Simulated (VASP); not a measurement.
# AlRh (Pm-3m) in VASP: further runs

The runs below take AlRh through elastic constants, with PBEsol.

All numbers are computed with VASP 6.6.1; they aren't measurements. Logs are shortened: lines on timing, memory, paths and dates and some standing lists are left out, and cuts for length are marked.

### Step 1. The cell of the first run

Symmetry: Pm-3m, No. 221, cubic system. Conventional cell: a = 2.972 Å, b = 2.972 Å, c = 2.972 Å, α = 90.00°, β = 90.00°, γ = 90.00°. Within 3.4 Å of Al (site symmetry m-3m) lie 8 Rh at 2.57 Å and 6 Al at 2.97 Å. Within 3.4 Å of Rh (site symmetry m-3m) lie 8 Al at 2.57 Å and 6 Rh at 2.97 Å.

### Step 2. Elastic constants, PBEsol

Contents of INCAR:

```
  PREC = Accurate
  ENCUT = 600
  EDIFF = 1E-8
  ISMEAR = -1
  SIGMA = 0.1
  LREAL = F
  LASPH = T
  NELM = 60
  ALGO = Normal
  ISIF = 3
  LWAVE = F
  LCHARG = T
  GGA = PS
  NBANDS = 16
  IBRION = 6
  NFREE = 2
  POTIM = 0.015
  NSW = 1
```

Contents of KPOINTS:

```
Automatic mesh
0
Gamma
  14 14 14
```

Contents of POSCAR:

```
AlRh
1.0
    2.9723465269      0.0000000000      0.0000000000
    0.0000000000      2.9723465269      0.0000000000
    0.0000000000      0.0000000000      2.9723465269
Al Rh
1 1
Direct
    0.0000000000      0.0000000000      0.0000000000
    0.5000000000      0.5000000000      0.5000000000
```

Potentials or basis: VASP PAW PBE potentials, release 64 (Al, Rh_pv).

Run with:

```sh
> cat potpaw_PBE.64/Al/POTCAR potpaw_PBE.64/Rh_pv/POTCAR > POTCAR
> mpirun -np 1 vasp_std > vasp.out
```

OUTCAR:

```text
PREC = Accurate
   ENCUT = 600
   EDIFF = 1E-8
   ISMEAR = -1
   LREAL = F
   LASPH = T
   NELM = 60
   ISIF = 3
   GGA = PS
   IBRION = 6
   NFREE = 2
   POTIM = 0.015
   NSW = 1

 ion  position               nearest neighbor table
   1  0.000  0.000  0.000-   2 2.57   2 2.57   2 2.57   2 2.57   2 2.57   2 2.57   2 2.57   2 2.57

   2  0.500  0.500  0.500-   1 2.57   1 2.57   1 2.57   1 2.57   1 2.57   1 2.57   1 2.57   1 2.57

  LATTYP: Found a simple cubic cell.
 ALAT       =     2.9723465269

  Lattice vectors:

 A1 = (   2.9723465269,   0.0000000000,   0.0000000000)
 A2 = (   0.0000000000,   2.9723465269,   0.0000000000)
 A3 = (   0.0000000000,   0.0000000000,   2.9723465269)

Analysis of symmetry for initial positions (statically):
=====================================================================
 Subroutine PRICEL returns:
 Original cell was already a primitive cell.

 Routine SETGRP: Setting up the symmetry group for a
 simple cubic supercell.

 Subroutine GETGRP returns: Found 48 space group operations
 (whereof 48 operations were pure point group operations)
 out of a pool of 48 trial point group operations.

The static configuration has the point symmetry O_h .

Analysis of symmetry for dynamics (positions and initial velocities):
=====================================================================
 Subroutine PRICEL returns:
 Original cell was already a primitive cell.

 Routine SETGRP: Setting up the symmetry group for a
 simple cubic supercell.

 Subroutine GETGRP returns: Found 48 space group operations
 (whereof 48 operations were pure point group operations)
 out of a pool of 48 trial point group operations.

The dynamic configuration has the point symmetry O_h .

 Subroutine INISYM returns: Found 48 space group operations
 (whereof 48 operations are pure point group operations),
 and found     1 'primitive' translations

----------------------------------------------------------------------------------------

                                     Primitive cell

  volume of cell :      26.2602

  direct lattice vectors                    reciprocal lattice vectors
     2.972346527  0.000000000  0.000000000     0.336434528  0.000000000  0.000000000
     0.000000000  2.972346527  0.000000000     0.000000000  0.336434528  0.000000000
     0.000000000  0.000000000  2.972346527     0.000000000  0.000000000  0.336434528

  length of vectors
     2.972346527  2.972346527  2.972346527     0.336434528  0.336434528  0.336434528

  position of ions in fractional coordinates (direct lattice)
     0.000000000  0.000000000  0.000000000
     0.500000000  0.500000000  0.500000000

  ion indices of the primitive-cell ions
   primitive index   ion index
                 1           1
                 2           2

----------------------------------------------------------------------------------------

 KPOINTS: Automatic mesh

Automatic generation of k-mesh.
 Grid dimensions read from file:
 generate k-points for:   14   14   14

 Generating k-lattice:

  Cartesian coordinates                     Fractional coordinates (reciprocal lattice)
     0.024031038  0.000000000  0.000000000     0.071428571  0.000000000  0.000000000
     0.000000000  0.024031038  0.000000000     0.000000000  0.071428571  0.000000000
     0.000000000  0.000000000  0.024031038     0.000000000  0.000000000  0.071428571

  Length of vectors
     0.024031038  0.024031038  0.024031038
[... 101 lines left out ...]
  free energy    TOTEN  =       -14.41898561 eV

  energy without entropy =      -14.40099406  energy(sigma->0) =      -14.40998984

------------------------ aborting loop because EDIFF is reached ----------------------------------------

  FORCE on cell =-STRESS in cart. coord.  units (eV):
  Direction    XX          YY          ZZ          XY          YZ          ZX
  --------------------------------------------------------------------------------------
  -------------------------------------------------------------------------------------
  Total        0.0050764      0.0050764      0.0050764      0.0000000      0.0000000     -0.0000000
  in kB        0.3097179      0.3097179      0.3097179      0.0000000      0.0000000     -0.0000000
  external PRESSURE =       0.3097179 kB  Pullay stress =       0.0000000 kB
[... 89 lines left out ...]
  FREE ENERGIE OF THE ION-ELECTRON SYSTEM (eV)
  ---------------------------------------------------
  free  energy   TOTEN  =       -14.4124511713 eV

  energy  without entropy=      -14.3946216454  energy(sigma->0) =      -14.40353641

[... ionic steps 4 to 14 ...]

--------------------------------------- Ionic step       15  -------------------------------------------

 number of electron      17.9999997 magnetization

------------------------ aborting loop because EDIFF is reached ----------------------------------------
[... 67 lines left out ...]
--------------------------------------- Ionic step       17  -------------------------------------------

 number of electron      17.9999998 magnetization

 Free energy of the ion-electron system (eV)
  ---------------------------------------------------
  ext. energy  EPLUGINS =         0.00000000
  ---------------------------------------------------
  free energy    TOTEN  =       -14.41824290 eV

  energy without entropy =      -14.40025185  energy(sigma->0) =      -14.40924738

 E-fermi :  11.6187     XC(G=0): -12.7926

 val. band max:       11.5991061645   @ k =   0.5000   0.3571   0.0714
 cond. band min:      11.7331047798   @ k =   0.2857   0.0000   0.5000
 fundamental gap:      0.1339986153
 Fermi energy:        11.6187023852

 k-point     1 :       0.0000    0.0000    0.0000
  band No.  band energies     occupation
      1     -35.0653      2.00000
      2     -35.0653      2.00000
      3     -35.0652      2.00000
      4       0.7302      2.00000
      5       6.6057      2.00000
      6       6.6060      2.00000
[... 433 lines left out ...]
      3     -35.0499      2.00000
      4       3.5868      2.00000
      5       6.3634      2.00000
      6       7.5741      2.00000
[... 8 lines left out ...]
     15      25.0289      0.00000
     16      26.9944      0.00000

 [... further k-points ...]

------------------------ aborting loop because EDIFF is reached ----------------------------------------

  FORCE on cell =-STRESS in cart. coord.  units (eV):
  Direction    XX          YY          ZZ          XY          YZ          ZX
  --------------------------------------------------------------------------------------
  -------------------------------------------------------------------------------------
  Total        0.0067438      0.0086644      0.0086644      0.0000000     -0.0000000      0.0000000
  in kB        0.4114513      0.5286283      0.5286283      0.0000000     -0.0000000      0.0000000
  external PRESSURE =       0.4895693 kB  Pullay stress =       0.0000000 kB
[... 17 lines left out ...]
  FREE ENERGIE OF THE ION-ELECTRON SYSTEM (eV)
  ---------------------------------------------------
  free  energy   TOTEN  =       -14.4182428970 eV

  energy  without entropy=      -14.4002518533  energy(sigma->0) =      -14.40924738

 INTERNAL STRAIN TENSORS FROM STRAINED CELLS
 ============================================

 INTERNAL STRAIN TENSOR FOR ION    1 for displacements in x,y,z  (eV/Angst):
          X           Y           Z          XY          YZ          ZX
  --------------------------------------------------------------------------------
  x     0.00000     0.00000     0.00000     0.00000     0.00000    -0.00000
  y     0.00000     0.00000     0.00000     0.00000     0.00000     0.00000
  z     0.00000     0.00000     0.00000     0.00000     0.00000     0.00000

 INTERNAL STRAIN TENSORS FROM DISPLACED ATOMS
 ============================================

 INTERNAL STRAIN TENSOR FOR ION    1 for displacements in x,y,z  (eV/Angst):
          X           Y           Z          XY          YZ          ZX
  --------------------------------------------------------------------------------
  x     0.00000     0.00000     0.00000     0.00000     0.00000     0.00000
  y     0.00000     0.00000     0.00000     0.00000     0.00000     0.00000
  z     0.00000     0.00000     0.00000     0.00000     0.00000     0.00000

 INTERNAL STRAIN TENSOR FOR ION    2 for displacements in x,y,z  (eV/Angst):
          X           Y           Z          XY          YZ          ZX
  --------------------------------------------------------------------------------
  x     0.00000     0.00000     0.00000     0.00000     0.00000     0.00000
  y     0.00000     0.00000     0.00000     0.00000     0.00000     0.00000
  z     0.00000     0.00000     0.00000     0.00000     0.00000     0.00000

 Eigenvectors and eigenvalues of the dynamical matrix
 ----------------------------------------------------

   1 f  =    8.693343 THz    54.621884 2PiTHz  289.978702 cm-1    35.952761 meV
             X         Y         Z           dx          dy          dz
      0.000000  0.000000  0.000000    -0.000000    0.890112   -0.000000
      1.486173  1.486173  1.486173    -0.000000   -0.455742    0.000000
[... 21 lines left out ...]
   6 f/i=    0.000282 THz     0.001771 2PiTHz    0.009404 cm-1     0.001166 meV
             X         Y         Z           dx          dy          dz
      0.000000  0.000000  0.000000    -0.432824   -0.120693   -0.076138
      1.486173  1.486173  1.486173    -0.845352   -0.235726   -0.148705

--------------------------------------------------------------------------------------------------------

 ELASTIC MODULI CONTR FROM IONIC RELAXATION (kBar)
 Direction    XX          YY          ZZ          XY          YZ          ZX
 --------------------------------------------------------------------------------
 XX           0.0000      0.0000      0.0000      0.0000      0.0000      0.0000
 YY           0.0000      0.0000      0.0000      0.0000      0.0000      0.0000
 ZZ           0.0000      0.0000      0.0000      0.0000      0.0000      0.0000
 XY           0.0000      0.0000      0.0000      0.0000      0.0000      0.0000
 YZ           0.0000      0.0000      0.0000      0.0000      0.0000      0.0000
 ZX           0.0000      0.0000      0.0000      0.0000      0.0000      0.0000
 --------------------------------------------------------------------------------

 TOTAL ELASTIC MODULI (kBar)
 Direction    XX          YY          ZZ          XY          YZ          ZX
 --------------------------------------------------------------------------------
 XX        3277.9607   1550.1942   1550.1942      0.0000      0.0000     -0.0000
 YY        1550.1942   3277.9607   1550.1942      0.0000      0.0000      0.0000
 ZZ        1550.1942   1550.1942   3277.9607      0.0000     -0.0000     -0.0000
 XY           0.0000      0.0000      0.0000   1201.6919      0.0000      0.0000
 YZ           0.0000      0.0000     -0.0000      0.0000   1201.6919      0.0000
 ZX          -0.0000      0.0000     -0.0000      0.0000      0.0000   1201.6919
 --------------------------------------------------------------------------------
```

It took 32 min on 1 thread of Intel Xeon 8259CL, shared host; peak memory 0.72 GiB.

What came out:

| Property | Result |
| --- | --- |
| Elastic constants C11, C12, C44 | 328, 155, 120 GPa |
| Voigt bulk modulus | 213 GPa |
| Highest phonon frequency at Γ | 290 cm⁻¹ |

Phonon frequencies in cm⁻¹ (negative: imaginary):
```csv
q point,frequencies
"(0.000, 0.000, 0.000)",0 0 0 290 290 290
```

Elastic tensor in Voigt notation (GPa, in the Cartesian axes of the cell as first typed):
```
328 155 155   0   0   0
155 328 155   0   0   0
155 155 328   0   0   0
  0   0   0 120   0   0
  0   0   0   0 120   0
  0   0   0   0   0 120
```

Clamped-ion elastic tensor (GPa):
```
328 155 155   0   0   0
155 328 155   0   0   0
155 155 328   0   0   0
  0   0   0 120   0   0
  0   0   0   0 120   0
  0   0   0   0   0 120
```

Caveat: the PAW data sets were made with another functional, which shifts forces and pressure a little.

### Step 3. Elastic constants, PBEsol

Contents of INCAR:

```
SYSTEM = AlRh
PREC = Accurate ; ENCUT = 600
EDIFF = 1E-8 ; ISMEAR = -1
SIGMA = 0.1 ; LREAL = .False.
LASPH = .True. ; NELM = 80
ALGO = Normal ; ISIF = 3
LWAVE = .False. ; LCHARG = .False.
GGA = PS ; NBANDS = 16
IBRION = 6 ; NFREE = 2
POTIM = 0.015 ; NSW = 1
```

Contents of KPOINTS:

```
Automatic mesh
0
Gamma
  14 14 14
  0 0 0
```

POSCAR is that of step 2.

Potentials or basis: VASP PAW PBE potentials, release 64 (Al, Rh_pv).

Run with:

```sh
> cat potpaw_PBE.64/Al/POTCAR potpaw_PBE.64/Rh_pv/POTCAR > POTCAR
> mpirun -np 1 vasp_std > vasp.out
```

OUTCAR:

```text
SYSTEM = AlRh
   PREC = Accurate
   ENCUT = 600
   EDIFF = 1E-8
   ISMEAR = -1
   LREAL = .False.
   LASPH = .True.
   NELM = 80
   ISIF = 3
   GGA = PS
   IBRION = 6
   NFREE = 2
   POTIM = 0.015
   NSW = 1

 ion  position               nearest neighbor table
   1  0.000  0.000  0.000-   2 2.57   2 2.57   2 2.57   2 2.57   2 2.57   2 2.57   2 2.57   2 2.57

   2  0.500  0.500  0.500-   1 2.57   1 2.57   1 2.57   1 2.57   1 2.57   1 2.57   1 2.57   1 2.57

[... 905 lines left out ...]
      0.000000  0.000000  0.000000    -0.000000    0.890112   -0.000000
      1.486173  1.486173  1.486173    -0.000000   -0.455742    0.000000
[... 21 lines left out ...]
   6 f/i=    0.000282 THz     0.001771 2PiTHz    0.009404 cm-1     0.001166 meV
             X         Y         Z           dx          dy          dz
      0.000000  0.000000  0.000000    -0.432824   -0.120693   -0.076138
      1.486173  1.486173  1.486173    -0.845352   -0.235726   -0.148705

--------------------------------------------------------------------------------------------------------

 ELASTIC MODULI CONTR FROM IONIC RELAXATION (kBar)
 Direction    XX          YY          ZZ          XY          YZ          ZX
 --------------------------------------------------------------------------------
 XX           0.0000      0.0000      0.0000      0.0000      0.0000      0.0000
 YY           0.0000      0.0000      0.0000      0.0000      0.0000      0.0000
 ZZ           0.0000      0.0000      0.0000      0.0000      0.0000      0.0000
 XY           0.0000      0.0000      0.0000      0.0000      0.0000      0.0000
 YZ           0.0000      0.0000      0.0000      0.0000      0.0000      0.0000
 ZX           0.0000      0.0000      0.0000      0.0000      0.0000      0.0000
 --------------------------------------------------------------------------------

 TOTAL ELASTIC MODULI (kBar)
 Direction    XX          YY          ZZ          XY          YZ          ZX
 --------------------------------------------------------------------------------
 XX        3277.9607   1550.1942   1550.1942      0.0000      0.0000     -0.0000
 YY        1550.1942   3277.9607   1550.1942      0.0000      0.0000      0.0000
 ZZ        1550.1942   1550.1942   3277.9607      0.0000     -0.0000     -0.0000
 XY           0.0000      0.0000      0.0000   1201.6919      0.0000      0.0000
 YZ           0.0000      0.0000     -0.0000      0.0000   1201.6919      0.0000
 ZX          -0.0000      0.0000     -0.0000      0.0000      0.0000   1201.6919
 --------------------------------------------------------------------------------
```

OSZICAR:

```text
N       E                     dE             d eps       ncg     rms          rms(c)
DAV:   1     0.142803004871E+03    0.14280E+03   -0.11302E+04  3896   0.126E+03
DAV:   2    -0.125745636425E+02   -0.15538E+03   -0.14860E+03  4424   0.341E+02
DAV:   3    -0.150531850071E+02   -0.24786E+01   -0.24750E+01  4688   0.451E+01
[... 196 lines left out ...]
DAV:   3    -0.144183243401E+02    0.11563E-04   -0.23959E-03 12192   0.395E-01    0.782E-02
DAV:   4    -0.144182425288E+02    0.81811E-04   -0.18350E-04 10672   0.156E-01    0.155E-02
DAV:   5    -0.144182431152E+02   -0.58639E-06   -0.12891E-05 10440   0.353E-02    0.833E-03
DAV:   6    -0.144182428527E+02    0.26245E-06   -0.81651E-07 11064   0.818E-03    0.371E-03
DAV:   7    -0.144182429012E+02   -0.48492E-07   -0.18771E-07 11144   0.379E-03    0.393E-04
DAV:   8    -0.144182428970E+02    0.41855E-08   -0.15820E-08  8040   0.136E-03
  17 F= -.14418243E+02 E0= -.14409247E+02  d E =-.179910E-01
```

Wall time 35 min (1 thread of Intel Xeon 8259CL, shared host); peak memory 0.72 GiB.

Results:

```
Elastic constants C11, C12, C44 : 328, 155, 120 GPa
Voigt bulk modulus              : 213 GPa
Highest phonon frequency at Γ   : 290 cm⁻¹
```

Phonon frequencies in cm⁻¹ (negative: imaginary):
| q point | frequencies |
| --- | --- |
| (0.000, 0.000, 0.000) | 0 0 0 290 290 290 |

Elastic tensor in Voigt notation (GPa, in the Cartesian axes of the cell as first typed):
```
328 155 155   0   0   0
155 328 155   0   0   0
155 155 328   0   0   0
  0   0   0 120   0   0
  0   0   0   0 120   0
  0   0   0   0   0 120
```

Clamped-ion elastic tensor (GPa):
```
328 155 155   0   0   0
155 328 155   0   0   0
155 155 328   0   0   0
  0   0   0 120   0   0
  0   0   0   0 120   0
  0   0   0   0   0 120
```

Caveat: the PAW data sets were made with another functional, which shifts forces and pressure a little.
